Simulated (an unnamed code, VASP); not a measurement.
# Cross-check of TaS2 between VASP and the unnamed code, part 2 of 2

Aim: how closely do two programs agree when they are given the same cell, functional and k mesh? Of the first pair: The structure shown is the start of the unnamed-code relaxation below; VASP solves that cell, so the two are compared at the walk's first step.

VASP 6.6.1 and the unnamed code.

So far: The starting structure; the unnamed code: relaxation, PBEsol with D3(BJ); VASP: single point, PBEsol with D3(BJ), start cell, pair 1.

## 3. VASP: single point, PBEsol with D3(BJ), start cell, pair 1 (continued)

Level of this step: PBEsol with D3(BJ); plane waves and PAW (S, Ta_pv) (VASP).

Numbers of over 12 decimals in the logs are rounded to 6 here.

OUTCAR, selected parts (step 3):

```text
ion  position               nearest neighbor table
   1  0.333  0.667  0.692-   5 2.47   5 2.47   5 2.47
   2  0.000  0.000  0.568-   5 2.47   5 2.47   5 2.47
   3  0.667  0.333  0.432-   6 2.47   6 2.47   6 2.47
   4  0.333  0.667  0.308-   6 2.47   6 2.47   6 2.47
   5  0.667  0.333  0.630-   1 2.47   1 2.47   1 2.47   2 2.47   2 2.47   2 2.47
   6  0.000  0.000  0.370-   4 2.47   4 2.47   4 2.47   3 2.47   3 2.47   3 2.47

  LATTYP: Found a hexagonal cell.
 ALAT       =     3.3818120000
 C/A-ratio  =     7.2090675058

 Subroutine GETGRP returns: Found 12 space group operations
 (whereof  6 operations were pure point group operations)

The static configuration has the point symmetry C_3v.
 The point group associated with its full space group is D_3d.

 Found     19 irreducible k-points:

   k-points           NKPTS =     19   k-points in BZ     NKDIM =     19   number of bands    NBANDS=     29

   dimension x,y,z NGX =    24 NGY =   24 NGZ =  160
   dimension x,y,z NGXF=    48 NGYF=   48 NGZF=  320

   ENCUT  =  400.0 eV  29.40 Ry    5.42 a.u.   5.51  5.51 39.76*2*pi/ulx,y,z

   NELECT =      46.0000    total number of electrons

 k-points in reciprocal lattice and weights: Automatic mesh
   0.00000000  0.00000000  0.00000000       0.007
   0.08333333  0.00000000  0.00000000       0.042
   0.16666667  0.00000000  0.00000000       0.042
   0.25000000  0.00000000  0.00000000       0.042
   0.33333333  0.00000000  0.00000000       0.042
   0.41666667  0.00000000  0.00000000       0.042
   0.50000000  0.00000000  0.00000000       0.021
   0.08333333  0.08333333  0.00000000       0.042
   0.16666667  0.08333333  0.00000000       0.083
[...]
0.33333333  0.25000000  0.00000000       0.083
   0.33333333  0.33333333  0.00000000       0.014

 average (electrostatic) potential at core
       1 -91.8995       2 -91.9201       3 -91.9201       4 -91.8996       5 -43.5029
       6 -43.5029

 E-fermi :  -0.0354

 k-point     1 :       0.0000    0.0000    0.0000
  band No.  band energies     occupation
    ...
     22      -0.8147      2.00000
     23       0.0067      0.60230
     24       0.0067      0.60228
     25       0.0127      0.55320
     26       0.0127      0.55319
     27       0.2860      0.00323
     28       0.6402      0.00000
     29       3.9692      0.00000

 k-point     2 :       0.0833    0.0000    0.0000
  band No.  band energies     occupation
    ...
     18      -2.0294      2.00000
     19      -1.6546      2.00000
     20      -1.6157      2.00000
     21      -1.2596      2.00000
     22      -1.2268      2.00000
     23       0.0529      0.29229
     24       0.1087      0.10622
     25       0.4418      0.00014
     26       0.4607      0.00010
     27       0.5836      0.00001
    ...

 k-point     3 :       0.1667    0.0000    0.0000
  band No.  band energies     occupation
    ...
     20      -1.8287      2.00000
     21      -1.7909      2.00000
     22      -1.7556      2.00000
     23      -0.2082      1.93889
     24      -0.1220      1.69983
     25       1.0462      0.00000
     26       1.0467      0.00000
     27       1.0746      0.00000
     28       1.4056      0.00000
     29       3.1929      0.00000

 Edisp (eV)   -1.68010

  Total      -4.33450    -4.33451    -1.77654     0.00000     0.00000     0.00000
  in kB     -28.76018   -28.76020   -11.78766     0.00000     0.00000     0.00000
  external pressure =      -23.10 kB  Pullay stress =        0.00 kB

  energy-cutoff  :      400.00
  volume of cell :      241.47
      direct lattice vectors                 reciprocal lattice vectors
     3.381812000  0.000000000  0.000000000     0.295699465  0.170722114  0.000000000
    -1.690906000  2.928736000  0.000000000     0.000000000  0.341444227  0.000000000
     0.000000000  0.000000000 24.379711000     0.000000000  0.000000000  0.041017713

 POSITION                                       TOTAL-FORCE (eV/Angst)
 -----------------------------------------------------------------------------------
      0.00000      1.95249     16.87971        -0.000000     -0.000000     -0.116260
      0.00000      0.00000     13.84944        -0.000000      0.000000      0.028120
      1.69091      0.97624     10.53027         0.000000      0.000000     -0.028120
      0.00000      1.95249      7.50000         0.000000     -0.000000      0.116260
      1.69091      0.97624     15.36512         0.000000      0.000000     -0.112424
      0.00000      0.00000      9.01459         0.000000     -0.000000      0.112424
 -----------------------------------------------------------------------------------
    total drift:                               -0.000000      0.000943      0.000647

  FREE ENERGIE OF THE ION-ELECTRON SYSTEM (eV)
  ---------------------------------------------------
  free  energy   TOTEN  =       -50.7234144136 eV

  energy  without entropy=      -50.6976544850  energy(sigma->0) =      -50.71053445

 total charge
# of ion       s       p       d       tot
------------------------------------------
    1        1.347   2.360   0.000   3.707
    2        1.348   2.356   0.000   3.704
    3        1.348   2.356   0.000   3.704
    4        1.347   2.360   0.000   3.707
    5        0.307   6.214   2.270   8.791
    6        0.307   6.214   2.270   8.791
--------------------------------------------------
tot          6.005  21.858   4.540  32.404

[... 3 further parts left out ...]
```

## 4. Side by side

Known differences besides the potentials themselves: the data sets hold 50 valence electrons in the unnamed code (on its default PAW (the set named soft_2) files) and 46 in VASP; the cutoff is 420 eV in the unnamed code and 400 eV in VASP; the unnamed code makes its cores anew for this functional, VASP keeps those of its PBE data sets. Total energies have different zeros and are not compared.

Forces (eV/Å; atoms numbered as in POSCAR):

| atom | unnamed code x, y, z | VASP x, y, z |
| --- | --- | --- |
| S1 | 0.000, 0.000, -0.139 | 0.000, 0.000, -0.116 |
| S2 | 0.000, 0.000, 0.050 | 0.000, 0.000, 0.028 |
| S3 | 0.000, 0.000, -0.050 | 0.000, 0.000, -0.028 |
| S4 | 0.000, 0.000, 0.139 | 0.000, 0.000, 0.116 |
| Ta5 | 0.000, 0.000, -0.113 | 0.000, 0.000, -0.112 |
| Ta6 | 0.000, 0.000, 0.113 | 0.000, 0.000, 0.112 |

The forces differ by 11 meV/Å r.m.s., which is 19.3 % of the r.m.s. force of 0.055 eV/Å (both taken over all components). Where the cell holds vacuum, a pressure given here is an average over it and none of the material.

## 5. The unnamed code: relaxation, PBEsol with D3(BJ)

This run makes the geometry at which the two programs are then compared.

The structure compared here is the end of the unnamed-code relaxation.

This is the run of step 2 again, met here at its other cell.

## 6. VASP: single point, PBEsol with D3(BJ), cell relaxed in part, pair 2

The same cell, functional, mesh and smearing now go to VASP, with its own data sets.

The input, INCAR:

```
SYSTEM = TaS2
PREC = Accurate
ENCUT = 500
EDIFF = 1E-06
NELM = 120
ISMEAR = -1
SIGMA = 0.05
LREAL = .FALSE.
ALGO = Normal
GGA = PS
IVDW = 12
NBANDS = 29
LASPH = .TRUE.
LORBIT = 11
LWAVE = .FALSE.
LCHARG = .FALSE.
ISIF = 2
GGA_COMPAT = .FALSE.
KPAR = 2
```

The input, POSCAR:

```
TaS2
1.0
    3.2894639842     -0.0000000003      0.0000000000
   -1.6447319919      2.8487593753      0.0000000000
    0.0000000000      0.0000000000     24.3797108301
S Ta
4 2
Direct
    0.3333333333      0.6666666667      0.6824380713
    0.0000000000      0.0000000000      0.5556738090
    0.6666666667      0.3333333333      0.4443261910
    0.3333333333      0.6666666667      0.3175619287
    0.6666666667      0.3333333333      0.6189018853
    0.0000000000      0.0000000000      0.3810981147
```

The input, KPOINTS:

```
Automatic mesh
0
Gamma
12 12 1
0 0 0
```

PAW data sets: S and Ta_pv (PBE family, release 64).

The run is started by

```sh
$ mpirun -np 2 vasp_std
```

Output:

```text
[banner, memory and clock lines left out]
running    2 mpi-ranks, on    1 nodes
[...]
[... a notice as in an earlier step ...]

 LDA part: xc-table for (Slater+PW92), standard interpolation
 POSCAR, INCAR and KPOINTS ok, starting setup
[...]
entering main loop
       N       E                     dE             d eps       ncg     rms          rms(c)
DAV:   1     0.344050924817E+03    0.34405E+03   -0.22048E+04  1286   0.130E+03
DAV:   2    -0.225429652425E+02   -0.36659E+03   -0.35907E+03  1428   0.296E+02
DAV:   3    -0.508432868656E+02   -0.28300E+02   -0.27770E+02  1330   0.791E+01
DAV:   4    -0.518605297188E+02   -0.10172E+01   -0.10090E+01  1458   0.155E+01
[...]
DAV:  22    -0.490397917171E+02   -0.25432E-05   -0.12258E-07   798   0.767E-04    0.324E-04
DAV:  23    -0.490397933961E+02   -0.16789E-05   -0.11916E-07   814   0.677E-04    0.125E-04
DAV:  24    -0.490397935789E+02   -0.18287E-06   -0.20116E-08   731   0.327E-04
   1 F= -.50921999E+02 E0= -.50911092E+02  d E =-.218134E-01
```

OUTCAR, selected parts (step 6):

```text
 Edisp (eV)   -1.88221

  Total       0.02876     0.02876     0.06731    -0.00000     0.00000     0.00000
  in kB       0.20167     0.20167     0.47201    -0.00000     0.00000     0.00000
  external pressure =        0.29 kB  Pullay stress =        0.00 kB

 POSITION                                       TOTAL-FORCE (eV/Angst)
 -----------------------------------------------------------------------------------
     -0.00000      1.89917     16.63764         0.000000      0.000000      0.024272
      0.00000      0.00000     13.54717        -0.000000      0.000000     -0.015151
      1.64473      0.94959     10.83254         0.000000     -0.000000      0.015151
     -0.00000      1.89917      7.74207        -0.000000     -0.000000     -0.024272
      1.64473      0.94959     15.08865        -0.000000      0.000000     -0.006230
      0.00000      0.00000      9.29106         0.000000     -0.000000      0.006230
 -----------------------------------------------------------------------------------
    total drift:                                0.000000     -0.000000      0.000000

  FREE ENERGIE OF THE ION-ELECTRON SYSTEM (eV)
  ---------------------------------------------------
  free  energy   TOTEN  =       -50.9219987056 eV

  energy  without entropy=      -50.9001852812  energy(sigma->0) =      -50.91109199

[... 1 part as in an earlier step ...]

[... 2 further parts left out ...]
[key lines of the parts left out:]
E-fermi :   0.1718
```

## 7. Side by side

What differs besides the data sets and the points named for the pairs above, as far as they apply: the data sets hold 50 valence electrons in the unnamed code (on its default PAW (the set named soft_2) files) and 46 in VASP; the cutoff is 420 eV in the unnamed code and 500 eV in VASP; the unnamed code's pressure holds a Pulay correction, VASP's none. Total energies have different zeros and are not compared.

Compared:

| quantity | unnamed code | VASP | difference |
| --- | --- | --- | --- |
| pressure (GPa) | -0.03 | 0.03 | -0.05 |

The largest component of a force difference here is 23 meV/Å. Where the cell holds vacuum, a pressure given here is an average over it and none of the material.

## 8. Results

| Quantity | Value |
| --- | --- |
| r.m.s. force difference (single point, PBEsol with D3(BJ), start cell, pair 1) | 11 meV/Å |
| difference in pressure (single point, PBEsol with D3(BJ), cell relaxed in part, pair 2) | -0.055 GPa |
| r.m.s. force difference (single point, PBEsol with D3(BJ), cell relaxed in part, pair 2) | 10 meV/Å |

The r.m.s. force difference is 11 meV/Å (single point, PBEsol with D3(BJ), start cell, pair 1), within the 12 meV/Å picked in this series as the mark of a large difference. The data sets hold unlike numbers of valence electrons (50 in the unnamed code and 46 in VASP), so part of the differences may come from the potentials. Such differences can come from data sets, numerical settings and the points named under the comparisons, not from the functional's error against experiment.

[Lines on the potential files, build, host, timing and source positions are cut from VASP's logs without a mark.]

[Logs are printed without paths, hosts, clocks, repeated set-up lines and the standing remarks that a program may print on its own settings, such as how far it seeks lower states.]

[Hosts, paths, dates, database ids (printed as entryN), source tags and the programs' standing remarks are cut or masked in the printed files.]

[VASP runs that did not converge can be left out without a line of their own.]
